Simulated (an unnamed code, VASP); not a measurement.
# TiTe2: VASP beside the unnamed code

Wanted: the spread between two codes on one cell, functional and k mesh. Of the first pair: The structure shown is the start of the unnamed-code relaxation below; VASP solves that cell, so the two are compared at the walk's first step.

Method: plane waves, with VASP 6.6.1 beside it; r2SCAN, in the unnamed code.

## Step 1: The structure

The structure is trigonal, space group P-3m1 (No. 164). The conventional cell has a = 3.821 Å, b = 3.821 Å, c = 6.940 Å, α = 90.00°, β = 90.00°, γ = 120.00°. Nearest to Ti lie 6 Te at 2.79 Å. Te has 3 Ti at 2.79 Å nearest. Farther neighbours and most contacts between anions are not listed.

## Step 2: unnamed code: relaxation, r2SCAN

The unnamed code runs on its PAW soft_1 files.

The two programs are compared at the cell with which this relaxation starts, whose forces are those of its first step.

input.yaml reads:

```yaml
crystal:
  lattice:
    - [3.8205009394, 0.0, 0.0]
    - [-1.9102504697, 3.3086508687, 0.0]
    - [0.0, 0.0, 6.9400638996]
  atoms:
    - { symbol: Ti, position: [0.0, 0.0, 0.0] }
    - { symbol: Te, position: [0.6666666667, 0.3333333333, 0.2459874573] }
    - { symbol: Te, position: [0.3333333333, 0.6666666667, 0.7540125427] }
kpoints:
  mp_grid: { grid: [15, 15, 8] }
hamiltonian:
  xc: r2scan
  pseudopotentials: { kind: paw, paw: { folder: soft_1 } }
scf:
  occupations: { method: methfessel_paxton, width: 0.2 }
output:
  forces: true
  stress: true
  eigenvalues: true
relax:
  adjacent_minimum: "off"
  f_tol: 0.001
  max_steps: 60
  cell: { stress_tol: 0.01, fix: [volume] }
```

The run is started by

```
> dft run input.yaml --threads 4 --pin off --max-ram 8192MiB --backend cpu --events-out ev --progress --plain --runs-dir out
```

Numbers of over 12 decimals in the logs are rounded to 6 here.

The log of the run:

```text
Engine: dft, x86_64-unknown-linux-gnu
Pseudopotentials: kind: paw
Pseudopotential: Ti, paw, valence charge 12, recommended cutoff 500 eV (meta_gga), soft_1/Ti.paw
Pseudopotential: Te, paw, valence charge 16, recommended cutoff 500 eV (meta_gga), soft_1/Te.paw
Functional definition: r2SCAN
  parameter k0 = 0.174
  parameter k1 = 0.065
  parameter a1 = 4.9479
  exchange = r2scan_x(k0 = k0, k1 = k1, a1 = a1)
  correlation = r2scan_c
Crystal: 3 atoms, lattice volume = 87.727 Å³
Basis set: ecut = 500 eV, 2215 PW (Γ), exchange–correlation on 120×120×216 points (64 copies of the dense FFT grid, shifted against one another)
Bands: 27, of which v1, the nominal top of the filled ones, is band 22 counted from 1 (21 counted from 0)
Symmetry: 12 space group operations
Space group: P-3m1 (ITA 164), of the structure as read, at distance tolerance 4.4e-5 Å
k-points: 192 of 1800
Non-local potential: Ti, projectors of the file, l = 0: 3, l = 1: 2, l = 2: 3, l = 3: 1
Non-local potential: Te, projectors of the file, l = 0: 2, l = 1: 2, l = 2: 2, l = 3: 1
PAW form: soft (Blöchl's): semilocal exchange-correlation on the pseudo side does not see the compensation charge
PAW frozen core: Ti, regenerated for the run's functional (the file was generated under x = pbe(κ = 0.804, μ = 0.219515), c = pbe(β = 0.066725))
PAW frozen core: Te, regenerated for the run's functional (the file was generated under x = pbe(κ = 0.804, μ = 0.219515), c = pbe(β = 0.066725))
PAW one-centre angular grid: Ti, 590 points (default); XC on 160 Gauss nodes
PAW one-centre angular grid: Te, 590 points (default); XC on 160 Gauss nodes
Initial density: superposition of atomic densities (chi_scale 0.1, normalization cell, long waves kept (reshape's long-wave potential 0.07 eV rms))
Initial wavefunctions: pseudopotential atomic-orbital guess
Functional: x = r2scan, c = r2scan; τ floored in thin density (d = 2e-4 eV/Å³)
SCF iter   1: F=—  HF=-16498.138622 eV  |F-HF|=—  |Δ(HF+E_count)|=         —  Δρ=8.39e-2  dr2=2.05e1  dr2_τ=2.30e-1  ethr=3.10e-3  ⟨swp⟩=6.1  Hψ=22439  notcnv=0
preconditioner: auto → LDOS  [metal: Δε(μ)=0.008 eV  Ē_g=5.810 eV  σ=0.200 eV  W_gap=0.03  n_scr=22 (ndim 8)  ℏωp=15.9 eV  f_vac=0.021  D(μ)=2.65/eV (n_scr^D=22)  β→1.0]
SCF iter   2: F=—  HF=-16497.044903 eV  |F-HF|=—  |Δ(HF+E_count)|=    1.09e0  S|Δr|=    0.00e0  Δρ=4.29e-2  dr2=4.12e0  dr2_τ=3.71e-1  ethr=3.10e-3  ⟨swp⟩=3.7  Hψ=12673  notcnv=0
SCF iter   3: F=—  HF=-16496.724233 eV  |F-HF|=—  |Δ(HF+E_count)|=   3.21e-1  S|Δr|=    0.00e0  Δρ=1.65e-2  dr2=5.07e-1  dr2_τ=1.37e-2  ethr=3.10e-3  ⟨swp⟩=2.7  Hψ=8597  notcnv=0  defer=1
SCF iter   4: F=—  HF=-16496.674134 eV  |F-HF|=—  |Δ(HF+E_count)|=   5.01e-2  S|Δr|=    0.00e0  Δρ=4.37e-3  dr2=3.50e-2  dr2_τ=2.90e-4  ethr=1.15e-3  ⟨swp⟩=2.0  Hψ=6403  notcnv=0  defer=5
[...]
SCF iter   3: F=—  HF=-16496.675203 eV  |F-HF|=—  |Δ(HF+E_count)|=  8.62e-10  S|Δr|=    0.00e0  Δρ=4.97e-7  dr2=2.28e-10  dr2_τ=8.58e-12  ethr=2.89e-12  ⟨swp⟩=2.0  Hψ=9293  notcnv=0
SCF iter   4: F=—  HF=-16496.675203 eV  |F-HF|=—  |Δ(HF+E_count)|=  3.64e-12  S|Δr|=    0.00e0  Δρ=1.12e-7  dr2=1.32e-11  dr2_τ=4.79e-13  ethr=1.00e-12  ⟨swp⟩=2.0  Hψ=9207  notcnv=0
SCF iter   5: F=—  HF=-16496.675203 eV  |F-HF|=—  |Δ(HF+E_count)|=    0.00e0  S|Δr|=    0.00e0  Δρ=4.68e-8  dr2=6.50e-12  dr2_τ=1.31e-13  ethr=1.00e-12  ⟨swp⟩=1.0  Hψ=5184  notcnv=0
SCF iter   6: F=—  HF=-16496.675203 eV  |F-HF|=—  |Δ(HF+E_count)|=    0.00e0  S|Δr|=    0.00e0  Δρ=2.82e-8  dr2=1.26e-12  dr2_τ=3.31e-14  ethr=1.00e-12  ⟨swp⟩=1.0  Hψ=5184  notcnv=0
SCF iter   7: F=-16496.675203 eV  HF=-16496.675203 eV  |F-HF|=3.64e-12  |Δ(HF+E_count)|=  3.64e-12  S|Δr|=    0.00e0  Δρ=6.96e-9  dr2=9.52e-14  dr2_τ=7.72e-16  ethr=1.00e-12  ⟨swp⟩=5.6  Hψ=21517  notcnv=0
SCF 6 converged in 7 iterations: F = -16496.675203 eV  dr2 = 9.52e-14
relax step   6: F+E_penalty+E_count = -16496.67520349 eV  Δ(F+E_penalty+E_count) = +9.077e-7 eV  max|allowed force component| = 9.843e-4 eV/Å  Δτ_max = 0.0000 Å  P = -0.208 GPa  Ω = 87.727 Å³  fix = [volume]  reactions: volume -0.208 GPa  stress off target by 2.37e-3 GPa on what of the cell is left free  SCF on the basis re-selected at this cell (its energy is not comparable with the rows above)  (7 SCF iters)
basis re-selected at this cell: Δ(F+E_penalty+E_count) = +9.077e-7 eV, ΔP = -0.000 GPa vs the last step (what re-selecting the basis moved, of the pressure what is left beyond the Pulay correction that the steps carried, after the strain that the cell walked since its last selection, with what the two solves' SCF thresholds leave and, on support functions, any second-order correction that the steps lacked; it is no m [...]
SCF converged after 7 iterations
Stability not checked: this state was not tested for a lower state beside it, because cold or Methfessel-Paxton smearing, or corrected tetrahedra, fill the levels in a way that the test cannot read (fill_not_monotonic; see scf.lower_state_search)
Free energy (F): -16496.675203 eV
Harris-Foulkes:  -16496.675203 eV  (|F-HF|=3.64e-12)
Internal energy: -16496.676784 eV  (E = F + TS)
E sigma→0 (E₀):  -16496.675599 eV
Entropy (-TS):   0.001580 eV (0.527 meV/atom)
Fermi energy:    8.901621 eV
--- Per-component energies (eV) ---
  E_band       = -763.656494
  E_kinetic    = 622.586732
  E_local      = -4747.129449  (includes V_loc(G=0)·N_el)
  E_nonlocal   = 192.315432
  E_hartree    = 2260.346797
  E_xc         = -337.981095
  E_vxc        = -376.857380  (∫ρ·V_xc dr)
  E_paw        = -10443.361253  (= ΣΔE_a)
  E_vpaw       = -998.468974  (= ΣTr[D̂ρ^β])
  E_aug_tail   = 0.000024  (compensation charges beyond the density's cutoff)
  E_vtau       = 23.203522  (kinetic-family band-sum trace: ∫τ·v_τ [+ j·A + Jᵃ·Aᵃ] dr)
  E_ewald      = -4043.770264
  E_core_change = 0.316291  (= ΣΔE_core)
  E_smearing   = 0.001580  (= −TS)
  E_closure    = 0.000000  (closes the sum)
  Σ components = -16496.675203   (vs F -16496.675203, Δ=0.00e0)
--- Forces (eV/Å), atoms counted from 1 ---
  atom   1  Ti     0.00000000    -0.00000000     0.00000000
  atom   2  Te    -0.00000000    -0.00000000    -0.00098430
  atom   3  Te     0.00000000     0.00000000     0.00098430
  max |Σ_I F_I| component: 9.25e-18 eV/Å
--- Stress (GPa, compression-positive) ---
       -0.209631      -0.000000       0.000000
       -0.000000      -0.209631       0.000000
        0.000000       0.000000      -0.206083
  P = ⅓ Tr σ = -0.2084 GPa (-2.084 kbar)
--- Band table (eV; the first three rows and the last of 192) ---
  k-point 0: bands = [... 18 lower, 6.9583, 8.6611, 9.2425, 9.2425, 9.3592, 9.7666, 9.7666, 12.0967, ... 1 higher]
  k-point 1: bands = [... 18 lower, 6.9619, 8.2829, 9.2420, 9.2420, 9.5390, 9.7477, 9.7477, 12.1238, ... 1 higher]
  k-point 2: bands = [... 18 lower, 6.9708, 7.5856, 9.2409, 9.2409, 9.7030, 9.7030, 9.7309, 12.1884, ... 1 higher]
  k-point 191: bands = [... 18 lower, 4.8765, 5.7896, 6.8483, 6.8483, 9.9232, 9.9941, 9.9941, 11.5590, ... 1 higher]
--- Relaxed structure (5 steps of the walk, 4 accepted, 1 SCFs on fresh bases) ---
  F+E_penalty+E_count = -16496.67520349 eV   max|allowed force component| = 9.843e-4 eV/Å   (the final SCF, on the basis selected at the relaxed cell)
  cell:  # Å, volume = 87.7273 Å³
    - [3.806336, 0.0, 0]
    - [-1.903168, 3.296384, 0]
    - [0, 0, 6.991814]
  atoms:
    - { symbol: Ti, position: [0, 0, 1.6663856904610443e-19] }
    - { symbol: Te, position: [0.666667, 0.333333, 0.243010] }
    - { symbol: Te, position: [0.333333, 0.666667, 0.756990] }
```

It took 51 s on 4 threads of AMD EPYC 9B14 (Zen 4), shared host; peak memory 1 GiB.

The column dr2 measures how far the density is from self-consistency, as an energy; F and HF (Harris–Foulkes) agree once it is small.

## Step 3: VASP: single point, r2SCAN, start cell, pair 1

The same cell, functional, mesh and smearing now go to VASP, with its own data sets.

Lines of VASP's logs that name or quote its potential files are left out.

INCAR reads:

```
SYSTEM = TiTe2
PREC = Accurate
ENCUT = 440
EDIFF = 1E-06
NELM = 120
ISMEAR = 1
SIGMA = 0.2
LREAL = .FALSE.
ALGO = Normal
METAGGA = R2SCAN
LASPH = .TRUE.
NBANDS = 18
LORBIT = 11
LWAVE = .FALSE.
LCHARG = .FALSE.
ISIF = 2
GGA_COMPAT = .FALSE.
LMIXTAU = .TRUE.
KPAR = 2
```

POSCAR reads:

```
TiTe2
1.0
    3.8205010000      0.0000000000      0.0000000000
   -1.9102500000      3.3086510000      0.0000000000
    0.0000000000      0.0000000000      6.9400640000
Ti Te
1 2
Direct
    0.0000000000      0.0000000000      0.0000000000
    0.6666665425      0.3333334341      0.2459875010
    0.3333331957      0.6666665659      0.7540124990
```

KPOINTS reads:

```
Automatic mesh
0
Gamma
15 15 8
0 0 0
```

The projector-augmented-wave data sets are Ti_sv and Te (PBE family, release 64).

The run is started by

```
> mpirun -np 2 vasp_std
```

The log of the run:

```text
[banner, memory and clock lines left out]
running    2 mpi-ranks, on    1 nodes
 distrk:  each k-point on    1 cores,    2 groups
 distr:  one band on    1 cores,    1 groups

 POSCAR found type information on POSCAR TiTe
 POSCAR found :  2 types and       3 ions
|                                                                             |
|               ----> ADVICE to this user running VASP <----                  |
|                                                                             |
|     You enforced a specific xc type in the INCAR file but a different       |
|     [... a line on the potential file left out ...]
|     I HOPE YOU KNOW WHAT YOU ARE DOING!                                     |
|                                                                             |

 LDA part: xc-table for (None), standard interpolation
 POSCAR, INCAR and KPOINTS ok, starting setup
 FFT: planning ... GRIDC
 FFT: planning ... GRID_SOFT
 FFT: planning ... GRID
 WAVECAR not read
 entering main loop
       N       E                     dE             d eps       ncg     rms          rms(c)
DAV:   1     0.115192100698E+03    0.11519E+03   -0.10089E+04  6936   0.111E+03
DAV:   2    -0.580274778042E+02   -0.17322E+03   -0.16942E+03  7612   0.294E+02
DAV:   3    -0.728707627298E+02   -0.14843E+02   -0.14551E+02 11074   0.825E+01
DAV:   4    -0.733612233528E+02   -0.49046E+00   -0.48841E+00  9342   0.140E+01
DAV:   5    -0.733822051226E+02   -0.20982E-01   -0.20966E-01 10428   0.259E+00    0.122E+01
DAV:   6    -0.700681030638E+02    0.33141E+01   -0.35022E+01  8258   0.485E+01    0.125E+01
DAV:   7    -0.676119709368E+02    0.24561E+01   -0.25942E+01  8862   0.298E+01    0.591E+00
DAV:   8    -0.657128240864E+02    0.18991E+01   -0.20807E+00  7444   0.101E+01    0.203E+00
DAV:   9    -0.661664960133E+02   -0.45367E+00   -0.10340E+00  7526   0.644E+00    0.221E+00
DAV:  10    -0.659935737782E+02    0.17292E+00   -0.38784E-01  7354   0.424E+00    0.817E-01
DAV:  11    -0.662727517660E+02   -0.27918E+00   -0.26078E-01  7176   0.400E+00    0.522E-01
DAV:  12    -0.662796631806E+02   -0.69114E-02   -0.10444E-02  7582   0.104E+00    0.257E-01
DAV:  13    -0.662824076834E+02   -0.27445E-02   -0.18547E-03  7730   0.332E-01    0.178E-01
DAV:  14    -0.662825004176E+02   -0.92734E-04   -0.48116E-04  7634   0.195E-01    0.106E-01
DAV:  15    -0.662831973955E+02   -0.69698E-03   -0.78537E-04  7494   0.241E-01    0.274E-02
DAV:  16    -0.662833209480E+02   -0.12355E-03   -0.96495E-05  7674   0.861E-02    0.274E-02
DAV:  17    -0.662833219010E+02   -0.95303E-06   -0.63632E-06  8058   0.191E-02
   1 F= -.66283322E+02 E0= -.66283833E+02  d E =0.153441E-02
```

[end of part 1 of 2]

[Lines on the potential files, build, host, timing and source positions are cut from VASP's logs without a mark.]

[Logs are printed without paths, hosts, clocks, repeated set-up lines and the standing remarks that a program may print on its own settings, such as how far it seeks lower states.]

[Hosts, paths, dates, database ids (printed as entryN), source tags and the programs' standing remarks are cut or masked in the printed files.]

[VASP runs that did not converge can be left out without a line of their own.]
